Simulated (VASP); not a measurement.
Write the native input for VASP 6.6.1 that does the following.

```yaml
Task: single point
Functional: PBE
Potentials_or_basis: VASP PAW PBE potentials, release 64 (Sn_d, F, N, H)
Cutoff: 520 eV
k_mesh: 2 × 3 × 3
Occupations: fermi-dirac, width 0.05 eV
Spin: no spin polarisation
Dipole_correction: no
Further_INCAR_settings: LREAL = Auto; ALGO = Normal; EDIFF = 1e-07; NBANDS = 56
```

The structure of Sn2H7N4F4 (a cell with a defect) lies in POSCAR:

```
Sn2H7N4F4
1.0
    0.0000000000      6.4971800000      0.0000000000
    5.3463170000     -1.6242950000      0.0000000000
    1.3651020000      0.0000000000     -4.8522960000
Sn F N H
2 4 4 7
Direct
    0.0003984868     -0.0013667219      0.0060082897
    0.4997803433     -0.0045830031     -0.0003177877
    0.4535516282      0.7581662000      0.7446023491
    0.0671283852      0.2446478021      0.2510708333
    0.9265801803      0.7620747562      0.7490332412
    0.5706224580      0.2459262766      0.2434398066
    0.3052693519      0.2182133958      0.7643971019
    0.1974746452      0.7872377340      0.2163204800
    0.8079169057      0.2242908840      0.7721971207
    0.6941183194      0.7764646583      0.2367872859
    0.3001953262      0.2150933601      0.5613322023
    0.3551246219      0.4093244089      0.7735348379
    0.1728075777      0.6830932423      0.4188536726
    0.8134301298      0.2284221589      0.5671684085
    0.6917296286      0.7777804577      0.4404558172
    0.8525615824      0.4137376904      0.7874496939
    0.6482460912      0.5855011182      0.2267767671
```

One way to write it, as run:

INCAR

```
PREC = Accurate
ENCUT = 520
EDIFF = 1E-7
ISMEAR = -1
SIGMA = 0.05
LREAL = Auto
LASPH = T
NELM = 60
ALGO = Normal
ISIF = 2
LWAVE = F
LCHARG = F
GGA = PE
NBANDS = 56
```

KPOINTS

```
Automatic mesh
0
Gamma
  2 3 3
```

Potentials or basis: VASP PAW PBE potentials, release 64 (Sn_d, F, N, H).

Run with:

```console
$ cat potpaw_PBE.64/Sn_d/POTCAR potpaw_PBE.64/F/POTCAR potpaw_PBE.64/N/POTCAR potpaw_PBE.64/H/POTCAR > POTCAR
$ mpirun -np 1 vasp_std > vasp.out
```

It gave:

| Property | Result |
| --- | --- |
| Pressure | 2.1 GPa |
| Largest force | 0.120 eV/Å |
| Band gap on the k mesh | none (metal or under the smearing width) |

Caveat: the k mesh is coarse (spacing up to 0.51 Å⁻¹), so the values aren't converged; an odd number of electrons without spin polarisation forces a metal; a magnetic or distorted state may lie lower.

Run time: 4.7 min on 1 thread of Intel(R) Xeon(R) Platinum 8375C CPU @ 2.90GHz (Ice Lake) (shared host), peak memory 0.3 GiB.
